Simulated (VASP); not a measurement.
# EuZn2Sb2 with optB86b-vdW + U: from relaxation to properties, part 3 of 6

What structure and properties does optB86b-vdW + U give EuZn2Sb2, and how near are they to the measured ones? The start is a computed cell from the Materials Project.

VASP 6.6.1, plane waves and PAW; the level of theory is named at each step.

Still holding for the runs below: The cell holds one magnetic atom, so no antiferromagnetic order fits into it. Experiment finds antiferromagnetic order in this phase (below 13 K, arxiv:1202.4004), so this ferromagnetic run describes another state. The k-mesh is coarse for a metal.

So far. Step 2 (Relaxing cell and atoms (optB86b-vdW + U)): It ends with a largest force of 0.008 eV/Å and a pressure of 0.01 GPa. The relaxed cell has a = 4.525, c = 7.504 Å (conventional setting).

## Step 3: Density, ELF and potential (optB86b-vdW + U)

Level of this step: optB86b-vdW, DFT+U (Eu f 7 eV), spin-polarised from a ferromagnetic start (one magnetic atom a cell); plane waves and PAW (Eu, Zn, Sb) (VASP).

A single point on the relaxed cell gives a clean self-consistent state, with density, ELF and potential written out.

Contents of INCAR:

```
SYSTEM = EuZn2Sb2
PREC = Accurate
ENCUT = 450
EDIFF = 1E-06
NELM = 150
ISMEAR = 1
SIGMA = 0.2
LREAL = .FALSE.
ALGO = Normal
GGA = MK
AGGAC = 0
LUSE_VDW = .TRUE.
PARAM1 = 0.1234
PARAM2 = 1
LASPH = .TRUE.
NBANDS = 34
ISPIN = 2
MAGMOM = 7 0 0 0 0
LDAU = .TRUE.
LDAUTYPE = 2
LDAUL = 3 -1 -1
LDAUU = 7 0 0
LDAUJ = 0 0 0
LDAUPRINT = 1
LMAXMIX = 6
AMIX = 0.2
BMIX = 1E-04
AMIX_MAG = 0.8
BMIX_MAG = 1E-04
LORBIT = 11
LWAVE = .FALSE.
LCHARG = .TRUE.
ISIF = 2
LELF = .TRUE.
LVHAR = .TRUE.
```

Contents of POSCAR:

```
EuZn2Sb2
1.0
    4.5248177911      0.0000000000      0.0000000000
   -2.2624088956      3.9186071547      0.0000000000
    0.0000000000      0.0000000000      7.5037452464
Eu Zn Sb
1 2 2
Direct
    0.0000000000      0.0000000000      0.0000000000
    0.6666666700      0.3333333300      0.3617617069
    0.3333333300      0.6666666700      0.6382382931
    0.6666666700      0.3333333300      0.7344630356
    0.3333333300      0.6666666700      0.2655369644
```

Contents of KPOINTS:

```
Automatic mesh
0
Gamma
6 6 3
0 0 0
```

PAW data sets: Eu, Zn and Sb (PBE family, release 64).

Launch:

```console
mpirun -np 4 vasp_std
```

The log of the run:

```text
[banner, memory and clock lines left out]
running    4 mpi-ranks, on    1 nodes
 distrk:  each k-point on    4 cores,    1 groups
 distr:  one band on    1 cores,    4 groups

 POSCAR found type information on POSCAR EuZnSb
 POSCAR found :  3 types and       5 ions
 [... a notice as in an earlier step ...]

 [... a notice as in an earlier step ...]

 LDA part: xc-table for (Slater+PW92), standard interpolation
|                                                                             |
|           W    W    AA    RRRRR   N    N  II  N    N   GGGG   !!!           |
|           W    W   A  A   R    R  NN   N  II  NN   N  G    G  !!!           |
|           W    W  A    A  R    R  N N  N  II  N N  N  G       !!!           |
|           W WW W  AAAAAA  RRRRR   N  N N  II  N  N N  G  GGG   !            |
|           WW  WW  A    A  R   R   N   NN  II  N   NN  G    G                |
|           W    W  A    A  R    R  N    N  II  N    N   GGGG   !!!           |
|                                                                             |
|     The number of bands has been changed from the values supplied in        |
|     The orbitals not found in the WAVECAR file will be initialized with     |
|     random numbers, which is usually adequate. For correlated               |
|     calculations, however, you should redo the groundstate calculation.     |
|     I found NBANDS = 34. Now, NBANDS = 36.                                  |
|                                                                             |

 POSCAR, INCAR and KPOINTS ok, starting setup
 FFT: planning ... GRIDC
 FFT: planning ... GRID_SOFT
 FFT: planning ... GRID
 WAVECAR not read
 entering main loop
       N       E                     dE             d eps       ncg     rms          rms(c)
DAV:   1     0.345208933943E+03    0.34521E+03   -0.19043E+04  3240   0.407E+03
DAV:   2     0.618893990294E+02   -0.28332E+03   -0.25410E+03  3216   0.449E+02
DAV:   3     0.159618976626E+01   -0.60293E+02   -0.59091E+02  3096   0.156E+02
DAV:   4    -0.376579773059E+01   -0.53620E+01   -0.53234E+01  4220   0.411E+01
DAV:   5    -0.415259998526E+01   -0.38680E+00   -0.38612E+00  4504   0.118E+01    0.337E+01
DAV:   6    -0.984288871970E+01   -0.56903E+01   -0.33612E+00  4068   0.242E+01    0.166E+01
DAV:   7    -0.990023879940E+01   -0.57350E-01   -0.15342E+00  4016   0.210E+01    0.111E+01
DAV:   8    -0.987249460195E+01    0.27744E-01   -0.34865E-01  4232   0.108E+01    0.936E+00
DAV:   9    -0.987807321668E+01   -0.55786E-02   -0.54143E-02  4480   0.179E+00    0.631E+00
DAV:  10    -0.988534570315E+01   -0.72725E-02   -0.25035E-02  3648   0.174E+00    0.359E+00
DAV:  11    -0.988765089178E+01   -0.23052E-02   -0.70024E-03  3984   0.936E-01    0.116E+00
DAV:  12    -0.988721819065E+01    0.43270E-03   -0.27626E-03  4168   0.999E-01    0.370E-01
DAV:  13    -0.988721942574E+01   -0.12351E-05   -0.46528E-04  3376   0.872E-02    0.357E-01
DAV:  14    -0.988722875426E+01   -0.93285E-05   -0.11006E-04  4112   0.651E-02    0.409E-01
DAV:  15    -0.988713636295E+01    0.92391E-04   -0.31227E-04  3368   0.129E-01    0.444E-01
DAV:  16    -0.988712194201E+01    0.14421E-04   -0.12370E-04  3848   0.917E-02    0.217E-01
DAV:  17    -0.988712319050E+01   -0.12485E-05   -0.26981E-05  3608   0.846E-02    0.163E-01
DAV:  18    -0.988712564981E+01   -0.24593E-05   -0.55461E-06  3288   0.159E-02    0.108E-01
DAV:  19    -0.988712199921E+01    0.36506E-05   -0.92719E-06  3504   0.428E-02    0.580E-02
DAV:  20    -0.988712100641E+01    0.99279E-06   -0.21642E-06  2404   0.137E-02
   1 F= -.98871210E+01 E0= -.98885002E+01  d E =0.413746E-02  mag=     6.9939
```

Run time: 2.4 min. Hardware: 4 MPI ranks of AMD EPYC 7R43, shared host; peak memory 1.1 GiB; 9.4 min of CPU time.

Parts of OUTCAR (step 3):

```text
  LATTYP: Found a hexagonal cell.
 ALAT       =     4.5248177911
 C/A-ratio  =     1.6583530195

The static configuration has the point symmetry D_3d.

 Found     17 irreducible k-points:

   k-points           NKPTS =     17   k-points in BZ     NKDIM =     17   number of bands    NBANDS=     36

   ENCUT  =  450.0 eV  33.07 Ry    5.75 a.u.   7.83  7.83 12.98*2*pi/ulx,y,z

   NELECT =      51.0000    total number of electrons

atom =   1  type =  1  l = 3

 onsite density matrix

spin component  1

  0.9771 -0.0000  0.0000 -0.0013  0.0000 -0.0000  0.0000
 -0.0000  0.9773  0.0000  0.0000  0.0016 -0.0000  0.0000
  0.0000  0.0000  0.9772  0.0000 -0.0000  0.0016 -0.0000
 -0.0013  0.0000  0.0000  0.9786  0.0000  0.0000  0.0000
  0.0000  0.0016 -0.0000  0.0000  0.9772 -0.0000  0.0000
 -0.0000 -0.0000  0.0016  0.0000 -0.0000  0.9773 -0.0000
  0.0000  0.0000 -0.0000  0.0000  0.0000 -0.0000  0.9791

spin component  2

  0.0008  0.0000  0.0000  0.0006  0.0000  0.0000 -0.0000
  0.0000  0.0014 -0.0000  0.0000 -0.0002 -0.0000 -0.0000
  0.0000 -0.0000  0.0007  0.0000 -0.0000 -0.0002 -0.0000
  0.0006  0.0000  0.0000  0.0006  0.0000  0.0000 -0.0000
  0.0000 -0.0002 -0.0000  0.0000  0.0007  0.0000  0.0000
  0.0000 -0.0000 -0.0002  0.0000  0.0000  0.0014  0.0000
 -0.0000 -0.0000 -0.0000 -0.0000  0.0000  0.0000  0.0004

 occupancies and eigenvectors

  o =  0.0001  v =  0.0000  0.0000  0.0000  0.0000  0.0000  0.0000  0.0000 -0.6688 -0.0000  0.0000  0.7434  0.0000 -0.0000  0.0000      0.0000  0.0000  0.0000  0.0000  0.0000  0.0000  0.0000  0.0000  0.0000  0.0000  0.0000  0.0000  0.0000  0.0000
  o =  0.0004  v =  0.0000  0.0000  0.0000  0.0000  0.0000  0.0000  0.0000 -0.0000  0.0000 -0.0000 -0.0000  0.0000 -0.0000 -1.0000      0.0000  0.0000  0.0000  0.0000  0.0000  0.0000  0.0000  0.0000  0.0000  0.0000  0.0000  0.0000  0.0000  0.0000
  o =  0.0006  v =  0.0000  0.0000  0.0000  0.0000  0.0000  0.0000  0.0000 -0.0000  0.2609  0.1944 -0.0000  0.9441  0.0537  0.0000      0.0000  0.0000  0.0000  0.0000  0.0000  0.0000  0.0000  0.0000  0.0000  0.0000  0.0000  0.0000  0.0000  0.0000
  o =  0.0006  v =  0.0000  0.0000  0.0000  0.0000  0.0000  0.0000  0.0000 -0.0000 -0.0537  0.9441 -0.0000 -0.1944  0.2609 -0.0000      0.0000  0.0000  0.0000  0.0000  0.0000  0.0000  0.0000  0.0000  0.0000  0.0000  0.0000  0.0000  0.0000  0.0000
  o =  0.0013  v =  0.0000  0.0000  0.0000  0.0000  0.0000  0.0000  0.0000 -0.7434  0.0000 -0.0000 -0.6688 -0.0000  0.0000  0.0000      0.0000  0.0000  0.0000  0.0000  0.0000  0.0000  0.0000  0.0000  0.0000  0.0000  0.0000  0.0000  0.0000  0.0000
  o =  0.0015  v =  0.0000  0.0000  0.0000  0.0000  0.0000  0.0000  0.0000 -0.0000 -0.9345  0.0653 -0.0000  0.2582 -0.2362  0.0000      0.0000  0.0000  0.0000  0.0000  0.0000  0.0000  0.0000  0.0000  0.0000  0.0000  0.0000  0.0000  0.0000  0.0000
  o =  0.0015  v =  0.0000  0.0000  0.0000  0.0000  0.0000  0.0000  0.0000 -0.0000  0.2362  0.2582 -0.0000 -0.0653 -0.9345 -0.0000      0.0000  0.0000  0.0000  0.0000  0.0000  0.0000  0.0000  0.0000  0.0000  0.0000  0.0000  0.0000  0.0000  0.0000
  o =  0.9756  v = -0.0000 -0.6756  0.1511  0.0000  0.7070 -0.1444 -0.0000  0.0000  0.0000  0.0000  0.0000  0.0000  0.0000  0.0000      0.0000  0.0000  0.0000  0.0000  0.0000  0.0000  0.0000  0.0000  0.0000  0.0000  0.0000  0.0000  0.0000  0.0000
  o =  0.9756  v =  0.0000 -0.1444 -0.7070 -0.0000  0.1511  0.6756 -0.0000  0.0000  0.0000  0.0000  0.0000  0.0000  0.0000  0.0000      0.0000  0.0000  0.0000  0.0000  0.0000  0.0000  0.0000  0.0000  0.0000  0.0000  0.0000  0.0000  0.0000  0.0000
  o =  0.9764  v =  0.8651 -0.0000 -0.0000  0.5017 -0.0000 -0.0000 -0.0000  0.0000  0.0000  0.0000  0.0000  0.0000  0.0000  0.0000      0.0000  0.0000  0.0000  0.0000  0.0000  0.0000  0.0000  0.0000  0.0000  0.0000  0.0000  0.0000  0.0000  0.0000
  o =  0.9788  v =  0.0000  0.7070  0.1444 -0.0000  0.6756  0.1511 -0.0000  0.0000  0.0000  0.0000  0.0000  0.0000  0.0000  0.0000      0.0000  0.0000  0.0000  0.0000  0.0000  0.0000  0.0000  0.0000  0.0000  0.0000  0.0000  0.0000  0.0000  0.0000
  o =  0.9788  v =  0.0000 -0.1511  0.6756 -0.0000 -0.1444  0.7070  0.0000  0.0000  0.0000  0.0000  0.0000  0.0000  0.0000  0.0000      0.0000  0.0000  0.0000  0.0000  0.0000  0.0000  0.0000  0.0000  0.0000  0.0000  0.0000  0.0000  0.0000  0.0000
  o =  0.9791  v =  0.0000  0.0000 -0.0000 -0.0000  0.0000 -0.0000  1.0000  0.0000  0.0000  0.0000  0.0000  0.0000  0.0000  0.0000      0.0000  0.0000  0.0000  0.0000  0.0000  0.0000  0.0000  0.0000  0.0000  0.0000  0.0000  0.0000  0.0000  0.0000
  o =  0.9793  v =  0.5017 -0.0000 -0.0000 -0.8651 -0.0000 -0.0000 -0.0000  0.0000  0.0000  0.0000  0.0000  0.0000  0.0000  0.0000      0.0000  0.0000  0.0000  0.0000  0.0000  0.0000  0.0000  0.0000  0.0000  0.0000  0.0000  0.0000  0.0000  0.0000

 E-fermi :   3.9890

 spin component 1
 k-point     1 :       0.0000    0.0000    0.0000
  band No.  band energies     occupation
    ...
     23       2.3520      1.00000
     24       2.3934      1.00000
     25       2.7598      1.00000
     26       2.7598      1.00000
     27       3.8323      0.98567
     28       4.4273     -0.00411
     29       4.4273     -0.00411
     30       4.5906     -0.00009
     31       5.2495     -0.00000
     32       5.7449     -0.00000
    ...

 k-point     2 :       0.1667    0.0000    0.0000
  band No.  band energies     occupation
    ...
     25       2.3660      1.00000
     26       2.6600      1.00000
     27       2.7591      1.00000
     28       3.7501      1.03531
     29       3.8629      0.93323
     30       5.0719     -0.00000
     31       5.6848     -0.00000
     32       6.1887     -0.00000
     33       6.8192     -0.00000
     34       6.8394     -0.00000
    ...

 k-point     3 :       0.3333    0.0000    0.0000
  band No.  band energies     occupation
    ...
     25       2.3573      1.00000
     26       2.3931      1.00000
     27       2.5657      1.00000
     28       2.9096      1.00000
     29       2.9836      1.00000
     30       4.5500     -0.00027
     31       6.2475     -0.00000
     32       6.7341     -0.00000
     33       7.3883     -0.00000
     34       7.3929     -0.00000
    ...

 k-point     4 :       0.5000    0.0000    0.0000
  band No.  band energies     occupation
    ...
     25       2.3609      1.00000
     26       2.3707      1.00000
     27       2.4206      1.00000
     28       2.5693      1.00000
     29       2.6476      1.00000
     30       4.2337     -0.03546
     31       6.3758     -0.00000
     32       6.6305     -0.00000
     33       7.9932      0.00000
     34       8.1919      0.00000
    ...

Total vdW correction in eV:     10.4724499

  Total       -0.0291467     -0.0291467      0.0175544      0.0000000      0.0000000      0.0000000
  in kB       -0.3509849     -0.3509849      0.2113910      0.0000000      0.0000000      0.0000000
  external PRESSURE =      -0.1635262 kB  Pullay stress =       0.0000000 kB

  energy-cutoff  :      450.00
  volume of cell :      133.05
      direct lattice vectors                 reciprocal lattice vectors
     4.524817791  0.000000000  0.000000000     0.221003374  0.127596358  0.000000000
    -2.262408896  3.918607155  0.000000000     0.000000000  0.255192715  0.000000000
     0.000000000  0.000000000  7.503745246     0.000000000  0.000000000  0.133266784

 POSITION                                       TOTAL-FORCE (eV/Angst)
 -----------------------------------------------------------------------------------
      0.00000      0.00000      0.00000        -0.000000      0.000000      0.000000
      2.26241      1.30620      2.71457        -0.000000      0.000000      0.004360
     -0.00000      2.61240      4.78918         0.000000     -0.000000     -0.004360
      2.26241      1.30620      5.51122         0.000000     -0.000000      0.007947
     -0.00000      2.61240      1.99252        -0.000000      0.000000     -0.007947
 -----------------------------------------------------------------------------------
    total drift:                               -0.000000     -0.000000      0.000000

  FREE ENERGIE OF THE ION-ELECTRON SYSTEM (eV)
  ---------------------------------------------------
  free  energy   TOTEN  =        -9.8871210064 eV

  energy  without entropy=       -9.8912584671  energy(sigma->0) =       -9.88850016

Total vdW correction in eV:     10.4723986

 magnetization (x)
# of ion       s       p       d       f       tot
--------------------------------------------------
    1       -0.012  -0.107   0.049   6.830   6.760
    2       -0.003  -0.005  -0.001   0.000  -0.009
    3       -0.003  -0.005  -0.001   0.000  -0.009
    4       -0.004  -0.017   0.001   0.000  -0.020
    5       -0.004  -0.017   0.001   0.000  -0.020
--------------------------------------------------
tot         -0.027  -0.151   0.049   6.830   6.701

[... 3 parts as in an earlier step ...]

[... 11 further parts left out ...]
```

With spin, VASP writes an ELF for each channel.

Numbers from this step:

```yaml
scf_cycles: 20
bands: 36
energy_at_zero_smearing: -9.889 eV
pressure: -0.01635 GPa
```

Valence electrons inside each PAW sphere by angular momentum. Sphere charges, by row:

```tsv
atom	s (e)	p (e)	d (e)	f (e)	tot (e)
Eu1	2.027	5.74	0.269	6.842	14.88
Zn2	0.574	0.396	9.747	0	10.72
Zn3	0.574	0.396	9.747	0	10.72
Sb4	1.122	1.391	0.019	0	2.533
Sb5	1.122	1.391	0.019	0	2.533
```

Spin density in the ac plane at fractional y = 0.333, with atoms of Zn and Sb within 0.2 Å of it.

Ten even steps from '_' (-0.63 × 1e-2 e/Å³) to '@' (2.40 × 1e-2 e/Å³), each cell a mean:
```
++##%%##++==--::::::::::----
==++**++==--::::........::--
--======----::..______..::--
::------::::..__________..::
::::::::::::..__......__....
::::::::::......::--::......
....::..........::::::......
............................
............................
............................
............................
............................
............................
............................
................::::::......
..................::........
..::::::....................
::::::::::::..............::
::------::::::::::....::::::
----====--::::::::::::::::::
==++**++==--::::::::::::::--
++##%%##++==--::::::::::----
**%%@@%%**==--::::::::::--==
```
Columns run along a (4.5 Å), rows up along c (7.5 Å). Atoms in or near the plane, at fractional coordinates: Zn at (0.67, 0.36), Sb at (0.67, 0.73).

Electrostatic potential energy in the ac plane at fractional y = 0.333, with atoms of Zn and Sb within 0.2 Å of it. With pseudopotentials it is smooth inside the atoms' cores, unlike the true potential.

Ten even steps from '0' (-72 eV) to '9' (3 eV), each cell a mean:
```
99999999999999
99999999999999
99999999888999
99999997433689
99999984000379
99999972000169
99999972000169
99999985101489
99999998656899
99999999989999
99999999999999
99999999888999
99999998888899
99999998888889
99999988888889
99999998888889
99999998888899
99999999989999
99999999999999
99999999999999
99999999999999
99999999999999
99999999999999
```
Columns run along a (4.5 Å; values clipped at the 3rd and 97th percentile), rows up along c (7.5 Å). Atoms in or near the plane, at fractional coordinates: Zn at (0.67, 0.36), Sb at (0.67, 0.73).

Valence density in the ac plane at fractional y = 0.333, with atoms of Zn and Sb within 0.2 Å of it. It is the smooth field of the valence electrons, not physical close to the nuclei.

Ten steps, logarithmic in the rise over the least value, from '0' (0 e/Å³) to '9' (17 e/Å³), each cell a mean:
```
22222222222222
22222222222222
22222223333322
22222233333332
22222233222333
22222333201333
22222333211333
22222233323332
22222223333332
22222222333322
22222222333222
22222222333222
22222223566422
22222235898532
22222235899632
22222234788532
22222223455332
22222222233222
22222222222222
22222222222222
22222222222222
22222222222222
22222222222222
```
Columns run along a (4.5 Å), rows up along c (7.5 Å). Atoms in or near the plane, at fractional coordinates: Zn at (0.67, 0.36), Sb at (0.67, 0.73).

In this run the pressure is -0.02 GPa, small enough to go on.

(Continued in part 4 of 6.)

[Lines on the potential files, build, host, timing and source positions are cut from VASP's logs without a mark.]

[Logs are printed without paths, hosts, clocks, repeated set-up lines and the standing remarks that a program may print on its own settings, such as how far it seeks lower states.]

[Hosts, paths, dates, database ids (printed as entryN), source tags and the programs' standing remarks are cut or masked in the printed files.]

[A measured line is paired with the nearest computed mode of its activity, which favours agreement.]

[In band tables of VASP the shares of atoms and orbitals are scaled to a sum of 1 inside the atoms' spheres.]
